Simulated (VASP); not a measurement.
# LiMg (R-3m) in VASP: further runs, part 2 of 2

VASP 6.6.1.

## 3. Single point, PBEsol (biaxial strain in the a-b plane: -2.0 %)

The input, INCAR:

```
PREC = Accurate
ENCUT = 520
EDIFF = 1E-6
ISMEAR = 0
SIGMA = 0.1
LREAL = F
LASPH = T
NELM = 80
ALGO = Fast
ISIF = 2
LWAVE = F
LCHARG = F
GGA = PS
NBANDS = 16
```

The input, KPOINTS:

```
Automatic mesh
0
Gamma
  15 15 4
```

The input, POSCAR:

```
LiMg
1.0
    3.0346683153      0.0000000000      0.0000000000
   -1.5173341576      2.6280998531      0.0000000000
    0.0000000000      0.0000000000     15.2318749881
Li Mg
3 3
Direct
    0.0000000000      0.0000000000      0.0000000000
    0.6666666667      0.3333333333      0.3333333333
    0.3333333333      0.6666666667      0.6666666667
    0.6666666667      0.3333333333      0.8333333333
    0.3333333333      0.6666666667      0.1666666667
    0.0000000000      0.0000000000      0.5000000000
```

Potentials or basis: VASP PAW PBE potentials, release 64 (Li_sv, Mg).

The run is started by

```
> cat potpaw_PBE.64/Li_sv/POTCAR potpaw_PBE.64/Mg/POTCAR > POTCAR
> mpirun -np 1 vasp_std > vasp.out
```

Run time: 3.1 min. Hardware: 1 thread of Intel Xeon 6975P-C (Granite Rapids), shared host; peak memory 0.35 GiB.

Results (log left out):

- Free energy: -11.2489 eV
- Band gap on the k mesh: zero (an odd number of electrons rules out a gap without spin polarisation)

Levels at points of the mesh, in eV from the Fermi level:
| k point | band 6 | band 7 | band 8 | band 9 | band 10 | band 11 |
| --- | --- | --- | --- | --- | --- | --- |
| (0.00, 0.00, 0.00) | -5.55 | -2.68 | -2.68 | -1.02 | 1.01 | 3.97 |
| (0.00, 0.00, 0.50) | -5.41 | -3.07 | -1.76 | -1.76 | 2.06 | 2.06 |

Caveat: the cell differs from its parent crystal (biaxial strain in the a-b plane: -2.0 %); the cutoff is under 1.25 times the usual one of these potentials, so pressure, stress and relaxed cells hold a basis-set (Pulay) error; the PAW data sets were made with another functional, which shifts forces and pressure a little.

## 4. Single point, PBEsol (biaxial strain in the a-b plane: -1.0 %, then relaxed in part)

The input, INCAR:

```
SYSTEM = LiMg
PREC = Accurate
ENCUT = 520
EDIFF = 1E-6
ISMEAR = 0
SIGMA = 0.1
LREAL = .FALSE.
LASPH = .TRUE.
NELM = 80
ALGO = Fast
ISIF = 2
LWAVE = .FALSE.
LCHARG = .FALSE.
GGA = PS
NBANDS = 16
```

The input, KPOINTS:

```
regular mesh
0
G
  15 15 4
  0 0 0
```

Edit POSCAR of step 3 so:

```diff
@@ -2,5 +2,5 @@
 1.0
-    3.0346683153      0.0000000000      0.0000000000
-   -1.5173341576      2.6280998531      0.0000000000
-    0.0000000000      0.0000000000     15.2318749881
+    3.0656343185      0.0000000000      0.0000000000
+   -1.5328171592      2.6549171985      0.0000000000
+    0.0000000000      0.0000000000     15.0944048918
 Li Mg
```

The run is started by

```
> cat potpaw_PBE.64/Li_sv/POTCAR potpaw_PBE.64/Mg/POTCAR > POTCAR
> mpirun -np 1 vasp_std > vasp.out
```

Wall time 2.6 min (1 thread of Intel Xeon 6975P-C (Granite Rapids), shared host); peak memory 0.35 GiB.

The run converged. Its results:

| Property | Result |
| --- | --- |
| Free energy | -11.2687 eV |
| Band gap on the k mesh | zero (an odd number of electrons rules out a gap without spin polarisation) |

Levels at points of the mesh, in eV from the Fermi level:
```tsv
k point	band 5	band 6	band 7	band 8	band 9	band 10	band 11	band 12
(0.00, 0.00, 0.00)	-5.48	-5.48	-2.61	-2.61	-0.91	1.15	4.18	4.18
(0.00, 0.00, 0.50)	-5.71	-5.33	-3.02	-1.66	-1.66	2.23	2.23	5.86
```

Caveat: the cell differs from its parent crystal (biaxial strain in the a-b plane: -1.0 %, then relaxed in part); the cutoff is under 1.25 times the usual one of these potentials, so pressure, stress and relaxed cells hold a basis-set (Pulay) error; the PAW data sets were made with another functional, which shifts forces and pressure a little.

## 5. Single point, PBEsol (biaxial strain in the a-b plane: -1.0 %)

The input, INCAR:

```
SYSTEM = LiMg
PREC     = Accurate       ! precision mode
ENCUT    = 520            ! plane-wave cutoff, eV
EDIFF    = 1E-7           ! SCF threshold, eV
ISMEAR   = 0              ! smearing method
SIGMA    = 0.1            ! smearing width, eV
LREAL    = .False.        ! projectors in reciprocal space
LASPH    = .True.         ! aspherical terms in the spheres
NELM     = 100            ! most SCF steps
ALGO     = Fast           ! electronic algorithm
ISIF     = 2              ! what is computed and relaxed
LWAVE    = .False.        ! write WAVECAR
LCHARG   = .True.         ! write CHGCAR
GGA      = PS             ! functional
LELF     = .True.         ! ELF
LVHAR    = .True.       
NBANDS   = 16             ! bands
```

The input, KPOINTS:

```
Automatic mesh
0
Gamma
  15 15 4
  0 0 0
```

Edit POSCAR of step 4 so:

```diff
@@ -4,3 +4,3 @@
    -1.5328171592      2.6549171985      0.0000000000
-    0.0000000000      0.0000000000     15.0944048918
+    0.0000000000      0.0000000000     15.1415674289
 Li Mg
```

The run is started by

```
> cat potpaw_PBE.64/Li_sv/POTCAR potpaw_PBE.64/Mg/POTCAR > POTCAR
> mpirun -np 1 vasp_std > vasp.out
```

Wall time 3.1 min (1 thread of Intel Xeon 6975P-C (Granite Rapids), shared host); peak memory 0.36 GiB.

It converged, with:

* Free energy: -11.2686 eV
* Band gap on the k mesh: zero (an odd number of electrons rules out a gap without spin polarisation)

Levels at points of the mesh, in eV from the Fermi level:
```tsv
k point	band 4	band 5	band 6	band 7	band 8	band 9	band 10	band 11	band 12	band 13
(0.00, 0.00, 0.00)	-5.79	-5.48	-5.48	-2.61	-2.61	-0.92	1.12	4.13	4.13	9.44
(0.00, 0.00, 0.50)	-5.70	-5.70	-5.33	-3.02	-1.67	-1.67	2.19	2.19	5.80	7.48
```

Caveat: the cell differs from its parent crystal (biaxial strain in the a-b plane: -1.0 %); the cutoff is under 1.25 times the usual one of these potentials, so pressure, stress and relaxed cells hold a basis-set (Pulay) error; the PAW data sets were made with another functional, which shifts forces and pressure a little.

## 6. Single point, PBEsol

This run uses another cell than the first one, of 20.83 Å³/atom.

The input, INCAR:

```
PREC     = Accurate       # precision mode
ENCUT    = 520            # plane-wave cutoff, eV
EDIFF    = 1E-6           # SCF threshold, eV
ISMEAR   = 0              # smearing method
SIGMA    = 0.1            # smearing width, eV
LREAL    = F              # projectors in reciprocal space
LASPH    = T              # aspherical terms in the spheres
NELM     = 60             # most SCF steps
ALGO     = Fast           # electronic algorithm
ISIF     = 2              # what is computed and relaxed
LWAVE    = F              # write WAVECAR
LCHARG   = F              # write CHGCAR
GGA      = PS             # functional
NBANDS   = 16             # bands
```

The input, KPOINTS:

```
regular mesh
0
Gamma
  15 15 4
```

Edit POSCAR of step 5 so:

```diff
@@ -2,5 +2,5 @@
 1.0
-    3.0656343185      0.0000000000      0.0000000000
-   -1.5328171592      2.6549171985      0.0000000000
-    0.0000000000      0.0000000000     15.1415674289
+    3.0966003217      0.0000000000      0.0000000000
+   -1.5483001609      2.6817345440      0.0000000000
+    0.0000000000      0.0000000000     15.0512598697
 Li Mg
```

Potentials or basis: VASP PAW PBE potentials, release 64 (Li_sv, Mg).

The run is started by

```
> cat potpaw_PBE.64/Li_sv/POTCAR potpaw_PBE.64/Mg/POTCAR > POTCAR
> mpirun -np 1 vasp_std > vasp.out
```

It took 2.6 min on 1 thread of Intel Xeon 6975P-C (Granite Rapids), shared host; peak memory 0.35 GiB.

It converged, with:

| Property | Result |
| --- | --- |
| Free energy | -11.2745 eV |
| Band gap on the k mesh | zero (an odd number of electrons rules out a gap without spin polarisation) |

Levels at points of the mesh, in eV from the Fermi level:
```
           k point  band 6  band 7  band 8  band 9  band 10  band 11
(0.00, 0.00, 0.00)   -5.41   -2.56   -2.56   -0.82     1.22     4.28
(0.00, 0.00, 0.50)   -5.26   -2.98   -1.60   -1.60     2.32     2.32
```

Caveat: the cutoff is under 1.25 times the usual one of these potentials, so pressure, stress and relaxed cells hold a basis-set (Pulay) error; the PAW data sets were made with another functional, which shifts forces and pressure a little.

## 7. Summary

| cell | further INCAR settings | gap on the mesh (eV) |
| --- | --- | --- |
| a = 3.035, b = 3.035, c = 15.117 Å, angles 90.0, 90.0, 120.0°, 6 atoms | ALGO = Fast; EDIFF = 1e-06; NBANDS = 16 | none |
| a = 3.035, b = 3.035, c = 15.232 Å, angles 90.0, 90.0, 120.0°, 6 atoms | ALGO = Fast; EDIFF = 1e-06; NBANDS = 16 | none |
| a = 3.066, b = 3.066, c = 15.094 Å, angles 90.0, 90.0, 120.0°, 6 atoms | ALGO = Fast; EDIFF = 1e-06; NBANDS = 16 | none |
| a = 3.066, b = 3.066, c = 15.142 Å, angles 90.0, 90.0, 120.0°, 6 atoms | ALGO = Fast; EDIFF = 1e-07; NBANDS = 16 | none |
| a = 3.097, b = 3.097, c = 15.051 Å, angles 90.0, 90.0, 120.0°, 6 atoms | ALGO = Fast; EDIFF = 1e-06; NBANDS = 16 | none |

Alike in all rows: task single point; level PBEsol; potentials or basis VASP PAW PBE potentials, release 64 (Li_sv, Mg); no spin polarisation; k mesh 15 × 15 × 4; cutoff (eV) 520; smearing gaussian 0.1 eV.

Caveats: the cutoff is under 1.25 times the usual one of these potentials, so pressure, stress and relaxed cells hold a basis-set (Pulay) error; the PAW data sets were made with another functional, which shifts forces and pressure a little.

Total energies depend on the potentials used, so only differences within one code and one set of settings carry meaning.
